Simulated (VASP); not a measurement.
# Na5NiSO2 (P4/mmm) in VASP: single point with r2SCAN

Aim: the single point of Na5NiSO2 with r2SCAN.

All numbers are computed with VASP 6.6.1; they aren't measurements. Logs are shortened: lines on timing, memory, paths and dates and some standing lists are left out, and cuts for length are marked.

### Step 1. The cell of the first run

Symmetry: P4/mmm, No. 123, tetragonal system. The conventional cell has a = 4.610 Å, b = 4.610 Å, c = 8.192 Å, α = 90.00°, β = 90.00°, γ = 90.00°. O (site symmetry 4mm) has 1 Ni at 1.79 Å and 5 Na at 2.30 to 2.33 Å within 2.4 Å. Within 3.3 Å of Na (site symmetry 2mm) lie 2 O at 2.33 Å and 6 Na at 3.04 to 3.26 Å and 2 S at 3.04 Å and 2 Ni at 3.12 Å. Within 3.1 Å of Na (site symmetry 4/mmm) lie 2 O at 2.30 Å and 8 Na at 3.04 Å. S (site symmetry 4/mmm) has 12 Na at 3.04 to 3.26 Å and 8 O at 3.99 Å within 4.0 Å. Ni (site symmetry 4/mmm) has 2 O at 1.79 Å within 2.4 Å.

### Step 2. Single point, r2SCAN

The input, POSCAR:

```
Na5NiSO2
1.0
    4.6102530000      0.0000000000      0.0000000000
    0.0000000000      4.6102530000      0.0000000000
    0.0000000000      0.0000000000      8.1917910000
O Na S Ni
2 5 1 1
Direct
    0.0000000000      0.0000000000      0.2191000000
    0.0000000000      0.0000000000      0.7809000000
    0.0000000000      0.5000000000      0.2575000000
    0.5000000000      0.0000000000      0.2575000000
    0.0000000000      0.5000000000      0.7425000000
    0.5000000000      0.0000000000      0.7425000000
    0.0000000000      0.0000000000      0.5000000000
    0.5000000000      0.5000000000      0.5000000000
    0.0000000000      0.0000000000      0.0000000000
```

The input, INCAR.step1:

```
SYSTEM = Na5NiSO2
  PREC = Accurate
  ENCUT = 520
  ISMEAR = 0
  SIGMA = 0.0327
  LREAL = .FALSE.
  LASPH = .TRUE.
  NELM = 100
  NBANDS = 42
  GGA = PE
  ALGO = Normal
  EDIFF = 1E-4
  LWAVE = .TRUE.
  LCHARG = .FALSE.
```

The input, INCAR.step2:

```
SYSTEM = Na5NiSO2
  PREC = Accurate
  ENCUT = 520
  EDIFF = 1E-7
  ISMEAR = 0
  SIGMA = 0.0327
  LREAL = .FALSE.
  LASPH = .TRUE.
  NELM = 100
  ALGO = Normal
  ISIF = 2
  LWAVE = .FALSE.
  LCHARG = .FALSE.
  METAGGA = R2SCAN
  LMIXTAU = .TRUE.
  NBANDS = 42
  ISTART = 1
```

The input, KPOINTS:

```
Automatic mesh
0
G
  7 7 4
  0 0 0
```

Potentials or basis: VASP PAW PBE potentials, release 64 (O, Na_pv, S, Ni).

Run with:

```bash
> cat potpaw_PBE.64/O/POTCAR potpaw_PBE.64/Na_pv/POTCAR potpaw_PBE.64/S/POTCAR potpaw_PBE.64/Ni/POTCAR > POTCAR
> cp INCAR.step1 INCAR
> mpirun -np 1 vasp_std > vasp.out
> cp INCAR.step2 INCAR
> mpirun -np 1 vasp_std > vasp.out
```

OUTCAR:

```text
SYSTEM = Na5NiSO2
   PREC = Accurate
   ENCUT = 520
   EDIFF = 1E-7
   ISMEAR = 0
   LREAL = .FALSE.
   LASPH = .TRUE.
   NELM = 100
   ISIF = 2
   METAGGA = R2SCAN
   ISTART = 1

 ion  position               nearest neighbor table
   1  0.000  0.000  0.219-   9 1.79   7 2.30   3 2.33   4 2.33   3 2.33   4 2.33
   2  0.000  0.000  0.781-   9 1.79   7 2.30   5 2.33   6 2.33   5 2.33   6 2.33
   3  0.000  0.500  0.258-   1 2.33   1 2.33
   4  0.500  0.000  0.258-   1 2.33   1 2.33
   5  0.000  0.500  0.742-   2 2.33   2 2.33
   6  0.500  0.000  0.742-   2 2.33   2 2.33
   7  0.000  0.000  0.500-   1 2.30   2 2.30
   8  0.500  0.500  0.500-
   9  0.000  0.000  0.000-   1 1.79   2 1.79

  LATTYP: Found a simple tetragonal cell.
 ALAT       =     4.6102530000
 C/A-ratio  =     1.7768636559

  Lattice vectors:

 A1 = (   4.6102530000,   0.0000000000,   0.0000000000)
 A2 = (   0.0000000000,   4.6102530000,   0.0000000000)
 A3 = (   0.0000000000,   0.0000000000,   8.1917910000)

Analysis of symmetry for initial positions (statically):
=====================================================================
 Subroutine PRICEL returns:
 Original cell was already a primitive cell.

 Routine SETGRP: Setting up the symmetry group for a
 simple tetragonal supercell.

 Subroutine GETGRP returns: Found 16 space group operations
 (whereof 16 operations were pure point group operations)
 out of a pool of 16 trial point group operations.

The static configuration has the point symmetry D_4h.

Analysis of symmetry for dynamics (positions and initial velocities):
=====================================================================
 Subroutine PRICEL returns:
 Original cell was already a primitive cell.

 Routine SETGRP: Setting up the symmetry group for a
 simple tetragonal supercell.

 Subroutine GETGRP returns: Found 16 space group operations
 (whereof 16 operations were pure point group operations)
 out of a pool of 16 trial point group operations.

The dynamic configuration has the point symmetry D_4h.

 Subroutine INISYM returns: Found 16 space group operations
 (whereof 16 operations are pure point group operations),
 and found     1 'primitive' translations

----------------------------------------------------------------------------------------

                                     Primitive cell

  volume of cell :     174.1119

  direct lattice vectors                    reciprocal lattice vectors
     4.610253000  0.000000000  0.000000000     0.216907836  0.000000000  0.000000000
     0.000000000  4.610253000  0.000000000     0.000000000  0.216907836  0.000000000
     0.000000000  0.000000000  8.191791000     0.000000000  0.000000000  0.122073427

  length of vectors
     4.610253000  4.610253000  8.191791000     0.216907836  0.216907836  0.122073427

  position of ions in fractional coordinates (direct lattice)
     0.000000000  0.000000000  0.219100000
     0.000000000  0.000000000  0.780900000
     0.000000000  0.500000000  0.257500000
     0.500000000  0.000000000  0.257500000
     0.000000000  0.500000000  0.742500000
     0.500000000  0.000000000  0.742500000
     0.000000000  0.000000000  0.500000000
     0.500000000  0.500000000  0.500000000
     0.000000000  0.000000000  0.000000000

  ion indices of the primitive-cell ions
   primitive index   ion index
                 1           1
                 2           2
                 3           3
                 4           4
                 5           5
                 6           6
                 7           7
                 8           8
                 9           9

----------------------------------------------------------------------------------------

 KPOINTS: Automatic mesh

Automatic generation of k-mesh.
 Grid dimensions read from file:
 generate k-points for:    7    7    4

 Generating k-lattice:

  Cartesian coordinates                     Fractional coordinates (reciprocal lattice)
     0.030986834  0.000000000  0.000000000     0.142857143  0.000000000  0.000000000
     0.000000000  0.030986834  0.000000000     0.000000000  0.142857143  0.000000000
     0.000000000  0.000000000  0.030518357     0.000000000  0.000000000  0.250000000

  Length of vectors
     0.030986834  0.030986834  0.030518357

  Shift w.r.t. Gamma in fractional coordinates (k-lattice)
     0.000000000  0.000000000  0.000000000

 Subroutine IBZKPT returns following result:
 ===========================================

 Found     30 irreducible k-points:

 Following reciprocal coordinates:
            Coordinates               Weight
  0.000000  0.000000  0.000000      1.000000
  0.142857  0.000000  0.000000      4.000000
  0.285714  0.000000  0.000000      4.000000
  0.428571  0.000000  0.000000      4.000000
  0.142857  0.142857  0.000000      4.000000
  0.285714  0.142857  0.000000      8.000000
[... 16 lines left out ...]
  0.285714  0.000000  0.500000      4.000000
  0.428571  0.000000  0.500000      4.000000
 [... further k-points ...]
   k-points           NKPTS =     30   k-points in BZ     NKDIM =     30   number of bands    NBANDS=     42
   number of dos      NEDOS =    301   number of ions     NIONS =      9
   total plane-waves  NPLWV =  82944
   dimension x,y,z NGX =    36 NGY =   36 NGZ =   64
   dimension x,y,z NGXF=    72 NGYF=   72 NGZF=  128
   ions per type =               2   5   1   1
   NGX,Y,Z   is equivalent  to a cutoff of  12.98, 12.98, 12.99 a.u.
   NGXF,Y,Z  is equivalent  to a cutoff of  25.96, 25.96, 25.98 a.u.
 SYSTEM =  Na5NiSO2
   PREC   = accura    normal or accurate (medium, high low for compatibility)
   ISTART =      1    job   : 0-new  1-cont  2-samecut
   ICHARG =      0    charge: 1-file 2-atom 10-const
   ISPIN  =      1    spin polarized calculation?
   LNONCOLLINEAR =      F non collinear calculations
   LSORBIT =      F    spin-orbit coupling
   LASPH  =      T    aspherical Exc in radial PAW
   ENCUT  =  520.0 eV  38.22 Ry    6.18 a.u.   8.57  8.57 15.23*2*pi/ulx,y,z
   NELM   =    100;   NELMIN=  2; NELMDL=  0     # of ELM steps
   EDIFF  = 0.1E-06   stopping-criterion for ELM
   LREAL  =      F    real-space projection
   EDIFFG = 0.1E-05   stopping-criterion for IOM
   NSW    =      0    number of steps for IOM
   IBRION =     -1    ionic relax: 0-MD 1-quasi-New 2-CG
   NFREE  =      0    steps in history (QN), initial steepest desc. (CG)
   ISIF   =      2    stress and relaxation
   ISYM   =      2    0-nonsym 1-usesym 2-fastsym
   POTIM  = 0.5000    time-step for ionic-motion
   TEBEG  =    0.0;   TEEND  =   0.0 temperature during run
   PSTRESS=    0.0 pullay stress
   NELECT =      63.0000    total number of electrons
   NUPDOWN=      -1.0000    fix difference up-down
   EMIN   =  10.00;   EMAX   =-10.00  energy-range for DOS
   EFERMI =   0.00;   METHOD = LEGACY
   ISMEAR =     0;   SIGMA  =   0.03  broadening in eV -4-tet -1-fermi 0-gaus
   EFERMI_NEDOS =   21; number of points for ismear=-14 and -15
   IALGO  =     38    algorithm
   IMIX   =      4    mixing-type and parameters
     AMIX     =   0.40;   BMIX     =  1.00
     AMIX_MAG =   1.60;   BMIX_MAG =  1.00
  volume/ion in A,a.u.               =      19.35       130.55
  Fermi-wavevector in a.u.,A,eV,Ry     =   1.166574  2.204505 18.516093  1.360894
  Thomas-Fermi vector in A             =   2.303085
   LORBIT       =      0    0 simple, 1 ext, 2 COOP (PROOUT), +10 PAW based schemes
   METAGGA = R2SCAN    functional components
   LHFCALC =     F    Hartree Fock is set to
   AEXX    =    0.0000 exact exchange contribution
   IVDW    =     0    specifies the selected vdW correction
   LEPSILON=     F    determine dielectric tensor
   LRPA    =     F    only Hartree local field effects (RPA)
 non-spin polarized calculation
 Gauss-broadening in eV      SIGMA  =   0.03
  energy-cutoff  :      520.00
  volume of cell :      174.11
 maximum number of plane-waves:      4732
 NGX is ok and might be reduce to    36
   NGX = 17   NGY = 17   NGZ = 31

 number of electron      63.0000069 magnetization

 Free energy of the ion-electron system (eV)
  ---------------------------------------------------
  ext. energy  EPLUGINS =         0.00000000
  ---------------------------------------------------
  free energy    TOTEN  =       -60.33921243 eV

  energy without entropy =      -60.31940610  energy(sigma->0) =      -60.32930926

 E-fermi :   1.4275     XC(G=0):  -8.6055

 val. band max:        1.4269756200   @ k =   0.4286   0.0000   0.0000
 cond. band min:       1.4281111945   @ k =   0.2857   0.1429   0.0000
 fundamental gap:      0.0011355745
 Fermi energy:         1.4275186376

 k-point     1 :       0.0000    0.0000    0.0000
  band No.  band energies     occupation
      1     -23.4443      2.00000
      2     -23.4443      2.00000
      3     -23.3634      2.00000
      4     -23.0915      2.00000
      5     -23.0897      2.00000
      6     -23.0897      2.00000
[... 34 lines left out ...]
     41       9.1804      0.00000
     42       9.1804      0.00000

 k-point     2 :       0.1429    0.0000    0.0000
  band No.  band energies     occupation
      1     -23.4450      2.00000
      2     -23.4441      2.00000
      3     -23.3654      2.00000
      4     -23.0898      2.00000
      5     -23.0888      2.00000
      6     -23.0886      2.00000
[... 34 lines left out ...]
     41       9.1414      0.00000
     42       9.3798      0.00000

 k-point     3 :       0.2857    0.0000    0.0000
  band No.  band energies     occupation
      1     -23.4465      2.00000
      2     -23.4438      2.00000
      3     -23.3702      2.00000
      4     -23.0870      2.00000
      5     -23.0861      2.00000
      6     -23.0854      2.00000
[... 897 lines left out ...]
      4     -23.0866      2.00000
      5     -23.0865      2.00000
      6     -23.0842      2.00000
[... 34 lines left out ...]
     41       8.9485      0.00000
     42       9.0474      0.00000

 k-point    24 :       0.4286    0.0000    0.5000
  band No.  band energies     occupation
      1     -23.4476      2.00000
      2     -23.4435      2.00000
      3     -23.3747      2.00000
      4     -23.0839      2.00000
      5     -23.0834      2.00000
      6     -23.0813      2.00000
[... 34 lines left out ...]
     41       8.8075      0.00000
     42       8.8820      0.00000

 [... further k-points ...]

------------------------ aborting loop because EDIFF is reached ----------------------------------------

  FORCE on cell =-STRESS in cart. coord.  units (eV):
  Direction    XX          YY          ZZ          XY          YZ          ZX
  --------------------------------------------------------------------------------------
  -------------------------------------------------------------------------------------
  Total       -2.0021924     -2.0021924     -4.6515227      0.0000000      0.0000000      0.0000000
  in kB      -18.4241734    -18.4241734    -42.8033091      0.0000000      0.0000000      0.0000000
  external PRESSURE =     -26.5505520 kB  Pullay stress =       0.0000000 kB

 VOLUME and BASIS-vectors are now :
 -----------------------------------------------------------------------------
  energy-cutoff  :      520.00
  volume of cell :      174.11
      direct lattice vectors                 reciprocal lattice vectors
     4.610253000  0.000000000  0.000000000     0.216907836  0.000000000  0.000000000
     0.000000000  4.610253000  0.000000000     0.000000000  0.216907836  0.000000000
     0.000000000  0.000000000  8.191791000     0.000000000  0.000000000  0.122073427

 POSITION                                       TOTAL-FORCE (eV/Angst)
 -----------------------------------------------------------------------------------
      0.00000      0.00000      1.79482        -0.000000     -0.000000     -0.464417
      0.00000      0.00000      6.39697         0.000000     -0.000000      0.464417
      0.00000      2.30513      2.10939        -0.000000     -0.000000     -0.116963
      2.30513      0.00000      2.10939         0.000000      0.000000     -0.116963
      0.00000      2.30513      6.08240        -0.000000     -0.000000      0.116963
      2.30513      0.00000      6.08240        -0.000000      0.000000      0.116963
      0.00000      0.00000      4.09590         0.000000     -0.000000     -0.000000
      2.30513      2.30513      4.09590         0.000000     -0.000000     -0.000000
      0.00000      0.00000      0.00000         0.000000     -0.000000     -0.000000
 -----------------------------------------------------------------------------------
    total drift:                                0.000000     -0.000000      0.000000

  FREE ENERGIE OF THE ION-ELECTRON SYSTEM (eV)
  ---------------------------------------------------
  free  energy   TOTEN  =       -60.3392124272 eV

  energy  without entropy=      -60.3194060988  energy(sigma->0) =      -60.32930926
```

It took 10 min on 1 thread of Intel Xeon Platinum 8488C (Sapphire Rapids), shared host; peak memory 0.42 GiB.

What came out:

```
Free energy            : -60.3392 eV
Pressure               : -2.7 GPa
Largest force          : 0.464 eV/Å
Band gap on the k mesh : zero (an odd number of electrons rules out a gap without spin polarisation)
```

Forces on the atoms (eV/Å):
```
O    0.000  0.000 -0.464
O    0.000  0.000  0.464
Na   0.000  0.000 -0.117
Na   0.000  0.000 -0.117
Na   0.000  0.000  0.117
Na   0.000  0.000  0.117
Na   0.000  0.000  0.000
S    0.000  0.000  0.000
Ni   0.000  0.000  0.000
```

Levels at points of the mesh, in eV from the Fermi level:
```csv
k point,band 28,band 29,band 30,band 31,band 32,band 33,band 34,band 35,band 36,band 37
"(0.00, 0.00, 0.00)",-1.62,-0.76,-0.59,-0.01,-0.01,1.58,3.65,4.43,4.86,6.09
"(0.00, 0.00, 0.50)",-1.66,-0.76,-0.59,0.04,0.04,2.34,2.59,4.12,4.90,6.10
```

Caveat: the PAW data sets were made with another functional, which shifts forces and pressure a little; the run has no spin polarisation. Spin polarisation is off, so any magnetic state and its effect on volume and gap are missing.
